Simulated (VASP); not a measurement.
# InMo59S119 (a cell with a defect) in VASP: notebook

InMo59S119 (a cell with a defect) is run at these levels: PBE; tasks: single point.

Program: VASP 6.6.1. These are calculated values, not measurements. Logs are shortened: lines on timing, memory, paths and dates and some standing lists are left out, and cuts for length are marked.

## Step 1: The cell of the first run

The cell holds a defect, 179 atoms: a = 15.612 Å, b = 16.224 Å, c = 12.083 Å, α = 90.00°, β = 90.00°, γ = 90.00°.

## Step 2: Single point, PBE

File INCAR:

```
PREC = Accurate ; ENCUT = 400
EDIFF = 1E-6 ; ISMEAR = 0
SIGMA = 0.01 ; LREAL = Auto
LASPH = T ; NELM = 120
ALGO = Normal ; ISIF = 2
LWAVE = F ; LCHARG = F
GGA = PE ; NELECT = 1554.0
NBANDS = 872 ; GGA_COMPAT = F
LUSENCCL = F
```

File KPOINTS:

```
Automatic mesh
0
Gamma
  1 1 1
```

File POSCAR:

```
InMo59S119
1.0
   15.6116446600      0.0000001400      0.0000000000
   -0.0000001500     16.2240970400      0.0000000000
    0.0000000000      0.0000000000     12.0827026900
Mo S In
59 119 1
Direct
   -0.0000518265      0.2225061362      0.2505735610
    0.1001331453      0.0561268220      0.2503078526
   -0.0000550780      0.1112333702      0.7503525590
    0.0999601336      0.2778701271      0.7502912554
    0.0016052518      0.5561590569      0.2508410000
    0.1000065363      0.3894256849      0.2504905613
[... 171 lines left out ...]
    0.9003702750      0.9446098755      0.1195581636
    0.5798188210      0.5661111352      0.2831400629
```

Potentials or basis: VASP PAW PBE potentials, release 64 (Mo_sv, S, In_d).

Run with:

```sh
> cat potpaw_PBE.64/Mo_sv/POTCAR potpaw_PBE.64/S/POTCAR potpaw_PBE.64/In_d/POTCAR > POTCAR
> mpirun -np 1 vasp_gam > vasp.out
```

OUTCAR:

```text
PREC = Accurate
   ENCUT = 400
   EDIFF = 1E-6
   ISMEAR = 0
   LREAL = Auto
   LASPH = T
   NELM = 120
   ISIF = 2
   GGA = PE
   NELECT = 1554.0

 ion  position               nearest neighbor table
   1  1.000  0.223  0.251-  66 2.39  62 2.39  67 2.39 158 2.39 162 2.39  63 2.39  48 3.12   2 3.12
                            13 3.13   6 3.13  53 3.13  49 3.13
   2  0.100  0.056  0.250-  90 2.39  83 2.39  62 2.39  79 2.39  66 2.39  86 2.39  14 3.12  49 3.12
                             9 3.12   1 3.12  13 3.12  21 3.12
   3  1.000  0.111  0.750-  60 2.39 156 2.39  65 2.39 160 2.39  61 2.39  64 2.39  15 3.12  50 3.12
                             4 3.12  12 3.12  59 3.12  51 3.12
   4  0.100  0.278  0.750-  60 2.39  88 2.39  73 2.39  69 2.39  84 2.39  64 2.39   3 3.12  15 3.12
                            19 3.12   7 3.12  16 3.12  51 3.12
   5  0.002  0.556  0.251- 166 2.38  75 2.38 170 2.39  71 2.39  70 2.40  74 2.40  52 3.08  17 3.11
                             6 3.11  10 3.11  57 3.13  53 3.14
   6  0.100  0.389  0.250-  67 2.39  98 2.39  70 2.39  63 2.39  74 2.39  94 2.40   5 3.11  13 3.13
                            18 3.13   1 3.13  53 3.13  17 3.13
   7  1.000  0.445  0.751-  72 2.39 164 2.39  73 2.39  68 2.39  69 2.39 168 2.39   8 3.12  51 3.12
                            55 3.12   4 3.12  19 3.12  54 3.12
   8  0.100  0.611  0.750-  68 2.39  96 2.39  81 2.39  77 2.39  72 2.39  92 2.39   7 3.12  19 3.12
                            23 3.12  55 3.12  11 3.12  20 3.12
   9  0.001  0.889  0.250-  78 2.39  83 2.39  82 2.39  79 2.39 174 2.39 178 2.39  57 3.11  49 3.11
                            21 3.11   2 3.12  10 3.12  56 3.12
  10  0.100  0.723  0.250- 102 2.39 106 2.39  82 2.39  78 2.39  75 2.39  71 2.40  57 3.10  22 3.11
                            21 3.11   5 3.11   9 3.12  17 3.12
  11  1.000  0.778  0.750-  81 2.39  80 2.39  76 2.39 172 2.39  77 2.39 176 2.39  55 3.12  58 3.12
                            23 3.12  12 3.12   8 3.12  59 3.12
  12  0.100  0.945  0.750- 104 2.39  76 2.39  61 2.39  80 2.39  65 2.39 100 2.39  15 3.12   3 3.12
                            24 3.12  23 3.12  59 3.12  11 3.12
  13  0.200  0.223  0.251-  91 2.39  63 2.39  90 2.39  86 2.39  67 2.39  87 2.40  25 3.11   2 3.12
                             6 3.13   1 3.13  14 3.13  18 3.13
  14  0.300  0.055  0.250- 107 2.39 110 2.39 114 2.39  86 2.39  90 2.39 103 2.40  21 3.11  25 3.11
                             2 3.12  26 3.12  33 3.12  13 3.13
  15  0.200  0.111  0.750-  89 2.39  61 2.39  84 2.39  65 2.39  85 2.39  88 2.39  27 3.12   3 3.12
                             4 3.12  12 3.12  24 3.12  16 3.12
  16  0.300  0.278  0.750- 108 2.39  84 2.39 112 2.39  97 2.39  88 2.39  93 2.39  27 3.12  19 3.12
                            28 3.12   4 3.12  15 3.12  31 3.12
  17  0.201  0.556  0.249-  71 2.38  75 2.39  99 2.39  94 2.39  98 2.40  95 2.41  29 3.08  22 3.11
                             5 3.11  18 3.12  10 3.12   6 3.13
  18  0.300  0.390  0.249-  98 2.39  94 2.39  91 2.39 121 2.40  87 2.40 118 2.41  30 3.09  17 3.12
                             6 3.13  13 3.13  25 3.14  29 3.14
  19  0.200  0.444  0.750-  69 2.39  96 2.39  97 2.39  73 2.39  92 2.39  93 2.39   8 3.12  16 3.12
                             4 3.12  20 3.12  31 3.12   7 3.12
  20  0.300  0.611  0.749-  92 2.39 119 2.39 105 2.39 101 2.39  96 2.39 116 2.40  32 3.12  35 3.12
                            31 3.12  23 3.12  19 3.12   8 3.12
  21  0.200  0.889  0.249- 107 2.39  79 2.39 102 2.39 103 2.39  83 2.39 106 2.39  14 3.11   9 3.11
                            10 3.11  33 3.11   2 3.12  22 3.12
[... 193 lines left out ...]
 177  0.801  0.778  0.120-  45 2.38  56 2.39  57 2.40
 178  0.900  0.945  0.120-  49 2.39  56 2.39   9 2.39
 179  0.580  0.566  0.283- 141 2.52 142 2.52 122 2.71 145 2.78 146 2.80  29 2.89  34 2.89  30 3.20
                            45 3.21  41 3.51  52 3.52

  LATTYP: Found a simple orthorhombic cell.
 ALAT       =    12.0827026900
 B/A-ratio  =     1.2920656132
 C/A-ratio  =     1.3427539729

  Lattice vectors:

 A1 = (   0.0000000000,   0.0000000000,  12.0827026900)
 A2 = (  15.6116446600,   0.0000001400,   0.0000000000)
 A3 = (  -0.0000001500,  16.2240970400,   0.0000000000)

Analysis of symmetry for initial positions (statically):
=====================================================================
 Subroutine PRICEL returns:
 Original cell was already a primitive cell.

 Routine SETGRP: Setting up the symmetry group for a
 simple orthorhombic supercell.

 Subroutine GETGRP returns: Found  1 space group operations
 (whereof  1 operations were pure point group operations)
 out of a pool of  8 trial point group operations.

The static configuration has the point symmetry C_1 .

Analysis of symmetry for dynamics (positions and initial velocities):
=====================================================================
 Subroutine PRICEL returns:
 Original cell was already a primitive cell.

 Routine SETGRP: Setting up the symmetry group for a
 simple orthorhombic supercell.

 Subroutine GETGRP returns: Found  1 space group operations
 (whereof  1 operations were pure point group operations)
 out of a pool of  8 trial point group operations.

The dynamic configuration has the point symmetry C_1 .

 Subroutine INISYM returns: Found  1 space group operations
 (whereof  1 operations are pure point group operations),
 and found     1 'primitive' translations

----------------------------------------------------------------------------------------

                                     Primitive cell

  volume of cell :    3060.3654

  direct lattice vectors                    reciprocal lattice vectors
    15.611644660  0.000000140  0.000000000     0.064054750  0.000000001 -0.000000000
    -0.000000150 16.224097040  0.000000000    -0.000000001  0.061636712  0.000000000
     0.000000000  0.000000000 12.082702690     0.000000000 -0.000000000  0.082762940

  length of vectors
    15.611644660 16.224097040 12.082702690     0.064054750  0.061636712  0.082762940

  position of ions in fractional coordinates (direct lattice)
     0.999948174  0.222506136  0.250573561
     0.100133145  0.056126822  0.250307853
     0.999944922  0.111233370  0.750352559
     0.099960134  0.277870127  0.750291255
     0.001605252  0.556159057  0.250841000
     0.100006536  0.389425685  0.250490561
[... 103 lines left out ...]
     0.399816228  0.110500511  0.380343195
     0.498870770  0.276689623  0.379920089
   k-points           NKPTS =      1   k-points in BZ     NKDIM =      1   number of bands    NBANDS=    872
   number of dos      NEDOS =    301   number of ions     NIONS =    179
   total plane-waves  NPLWV = 933120
   dimension x,y,z NGX =   108 NGY =  108 NGZ =   80
   dimension x,y,z NGXF=   216 NGYF=  216 NGZF=  160
   ions per type =              59 119   1
   NGX,Y,Z   is equivalent  to a cutoff of  11.50, 11.07, 11.01 a.u.
   NGXF,Y,Z  is equivalent  to a cutoff of  23.00, 22.13, 22.01 a.u.
 SYSTEM =  unknown system
   PREC   = accura    normal or accurate (medium, high low for compatibility)
   ISTART =      0    job   : 0-new  1-cont  2-samecut
   ICHARG =      2    charge: 1-file 2-atom 10-const
   ISPIN  =      1    spin polarized calculation?
   LNONCOLLINEAR =      F non collinear calculations
   LSORBIT =      F    spin-orbit coupling
   LASPH  =      T    aspherical Exc in radial PAW
   ENCUT  =  400.0 eV  29.40 Ry    5.42 a.u.  25.46 26.46 19.70*2*pi/ulx,y,z
   NELM   =    120;   NELMIN=  2; NELMDL= -5     # of ELM steps
   EDIFF  = 0.1E-05   stopping-criterion for ELM
   LREAL  =      T    real-space projection
   EDIFFG = 0.1E-04   stopping-criterion for IOM
   NSW    =      0    number of steps for IOM
   IBRION =     -1    ionic relax: 0-MD 1-quasi-New 2-CG
   NFREE  =      0    steps in history (QN), initial steepest desc. (CG)
   ISIF   =      2    stress and relaxation
   ISYM   =      2    0-nonsym 1-usesym 2-fastsym
   POTIM  = 0.5000    time-step for ionic-motion
   TEBEG  =    0.0;   TEEND  =   0.0 temperature during run
   PSTRESS=    0.0 pullay stress
   NELECT =    1554.0000    total number of electrons
   NUPDOWN=      -1.0000    fix difference up-down
   EMIN   =  10.00;   EMAX   =-10.00  energy-range for DOS
   EFERMI =   0.00;   METHOD = LEGACY
   ISMEAR =     0;   SIGMA  =   0.01  broadening in eV -4-tet -1-fermi 0-gaus
   EFERMI_NEDOS =   21; number of points for ismear=-14 and -15
   IALGO  =     38    algorithm
   IMIX   =      4    mixing-type and parameters
     AMIX     =   0.40;   BMIX     =  1.00
     AMIX_MAG =   1.60;   BMIX_MAG =  1.00
  volume/ion in A,a.u.               =      17.10       115.38
  Fermi-wavevector in a.u.,A,eV,Ry     =   1.306073  2.468120 23.209176  1.705826
  Thomas-Fermi vector in A             =   2.436899
   LORBIT       =      0    0 simple, 1 ext, 2 COOP (PROOUT), +10 PAW based schemes
   GGA     = PE    functional components
   LHFCALC =     F    Hartree Fock is set to
   AEXX    =    0.0000 exact exchange contribution
   IVDW    =     0    specifies the selected vdW correction
   LEPSILON=     F    determine dielectric tensor
   LRPA    =     F    only Hartree local field effects (RPA)
 non-spin polarized calculation
 Gauss-broadening in eV      SIGMA  =   0.01
  energy-cutoff  :      400.00
  volume of cell :     3060.37
 maximum number of plane-waves:     27791
 NGX is ok and might be reduce to   108
   NGX = 51   NGY = 53   NGZ = 39

 number of electron    1554.0000405 magnetization

 Free energy of the ion-electron system (eV)
  ---------------------------------------------------
  ext. energy  EPLUGINS =         0.00000000
  ---------------------------------------------------
  free energy    TOTEN  =     -1275.87570997 eV

  energy without entropy =    -1275.87570997  energy(sigma->0) =    -1275.87570997

 E-fermi :   8.1678     XC(G=0): -11.0851

 val. band max:        8.1091253456   @ k =   0.0000   0.0000   0.0000
 cond. band min:       8.3323132380   @ k =   0.0000   0.0000   0.0000
 fundamental gap:      0.2231878924
 Fermi energy:         8.1678243810

 k-point     1 :       0.0000    0.0000    0.0000
  band No.  band energies     occupation
      1     -53.4649      2.00000
      2     -53.4520      2.00000
      3     -53.4515      2.00000
      4     -53.4507      2.00000
      5     -53.4475      2.00000
      6     -53.4387      2.00000
[... 781 lines left out ...]
    788       9.1763      0.00000
    789       9.2358      0.00000
 [bands above 789 left out]

------------------------ aborting loop because EDIFF is reached ----------------------------------------

  FORCE on cell =-STRESS in cart. coord.  units (eV):
  Direction    XX          YY          ZZ          XY          YZ          ZX
  --------------------------------------------------------------------------------------
  -------------------------------------------------------------------------------------
  Total      142.6377913    142.3233699    104.2572250     -0.1333464     -0.1262232      0.1581331
  in kB       74.6744281     74.5098208     54.5812480     -0.0698102     -0.0660810      0.0827866
  external PRESSURE =      67.9218323 kB  Pullay stress =       0.0000000 kB

 VOLUME and BASIS-vectors are now :
 -----------------------------------------------------------------------------
  energy-cutoff  :      400.00
  volume of cell :     3060.37
      direct lattice vectors                 reciprocal lattice vectors
    15.611644660  0.000000140  0.000000000     0.064054750  0.000000001 -0.000000000
    -0.000000150 16.224097040  0.000000000    -0.000000001  0.061636712  0.000000000
     0.000000000  0.000000000 12.082702690     0.000000000 -0.000000000  0.082762940

 POSITION                                       TOTAL-FORCE (eV/Angst)
 -----------------------------------------------------------------------------------
     15.61084      3.60996      3.02761         0.000301     -0.001108      0.000312
      1.56324      0.91061      3.02440        -0.000024     -0.000641     -0.000343
     15.61078      1.80466      9.06629        -0.001434      0.000684      0.000033
      1.56054      4.50819      9.06555        -0.000165      0.001010      0.000711
      0.02506      9.02318      3.03084         0.002041     -0.001950      0.001042
      1.56127      6.31808      3.02660        -0.000147     -0.001193     -0.000241
[... 171 lines left out ...]
     14.05626     15.32544      1.44459         0.000061     -0.000036      0.014071
      9.05193      9.18464      3.42110         0.032262     -0.016849      0.022349
 -----------------------------------------------------------------------------------
    total drift:                                0.003859     -0.004533     -0.006883

  FREE ENERGIE OF THE ION-ELECTRON SYSTEM (eV)
  ---------------------------------------------------
  free  energy   TOTEN  =     -1275.8757099653 eV

  energy  without entropy=    -1275.8757099653  energy(sigma->0) =    -1275.87570997
```

Run time: 7.3 min. Hardware: 1 × NVIDIA H100 80GB with 1 thread of AMD EPYC 7R13 (Zen 3), shared host; peak memory 2.5 GiB.

What came out:

```yaml
Free_energy: -1275.8757 eV
Largest_force: 0.043 eV/Å
```

Levels at points of the mesh, in eV from the Fermi level:
| k point | band 774 | band 775 | band 776 | band 777 | band 778 | band 779 | band 780 | band 781 |
| --- | --- | --- | --- | --- | --- | --- | --- | --- |
| (0.00, 0.00, 0.00) | -0.57 | -0.29 | -0.17 | -0.06 | 0.16 | 0.69 | 0.76 | 0.81 |

Caveat: the k points lie up to 0.52 Å⁻¹ apart; the cell carries a net charge on a neutralising background, which shifts energy and pressure; the cell is charged against a uniform background, so pressure and absolute levels hang on convention; spin-orbit coupling is left out, which moves the levels of the heavy elements.

## Step 3: Single point, PBE

File INCAR:

```
SYSTEM = InMo59S119
PREC = Accurate ; ENCUT = 400
EDIFF = 1E-6 ; ISMEAR = -1
SIGMA = 0.01 ; LREAL = Auto
LASPH = .True. ; NELM = 120
ALGO = Normal ; ISIF = 2
LWAVE = .False. ; LCHARG = .False.
GGA = PE ; NELECT = 1552.0
NBANDS = 872 ; GGA_COMPAT = .False.
LUSENCCL = .False.
```

File KPOINTS:

```
regular mesh
0
Gamma
  1 1 1
  0 0 0
```

File POSCAR:

```
InMo59S119
1.0
   15.6116446600      0.0000001400      0.0000000000
   -0.0000001500     16.2240970400      0.0000000000
    0.0000000000      0.0000000000     12.0827026900
Mo S In
59 119 1
Direct
    0.0009580905      0.2216414473      0.2490963925
    0.1005511581      0.0553615348      0.2488346354
    0.0000859019      0.1111299640      0.7494267340
    0.1001385724      0.2778038679      0.7495936269
    0.0009332852      0.5552461903      0.2495612940
    0.1012245832      0.3887255956      0.2491502929
[... 171 lines left out ...]
    0.9003108310      0.9437823090      0.1182356299
    0.5591901095      0.5788867827      0.3611120540
```

Potentials or basis: VASP PAW PBE potentials, release 64 (Mo_sv, S, In_d).

Run with:

```sh
> cat potpaw_PBE.64/Mo_sv/POTCAR potpaw_PBE.64/S/POTCAR potpaw_PBE.64/In_d/POTCAR > POTCAR
> mpirun -np 1 vasp_gam > vasp.out
```

It took 8 min on 1 × NVIDIA H100 80GB with 1 thread of AMD EPYC 7R13 (Zen 3), shared host; peak memory 2.5 GiB.

It converged, with:

```
Free energy   : -1292.1951 eV
Largest force : 0.028 eV/Å
```

Levels at points of the mesh, in eV from the Fermi level:
| k point | band 774 | band 775 | band 776 | band 777 | band 778 | band 779 |
| --- | --- | --- | --- | --- | --- | --- |
| (0.00, 0.00, 0.00) | -0.67 | -0.21 | -0.14 | 0.14 | 0.18 | 0.53 |

Caveat: the k points lie up to 0.52 Å⁻¹ apart; the cell carries a net charge on a neutralising background, which shifts energy and pressure; the cell is charged against a uniform background, so pressure and absolute levels hang on convention; spin-orbit coupling is left out, which moves the levels of the heavy elements.
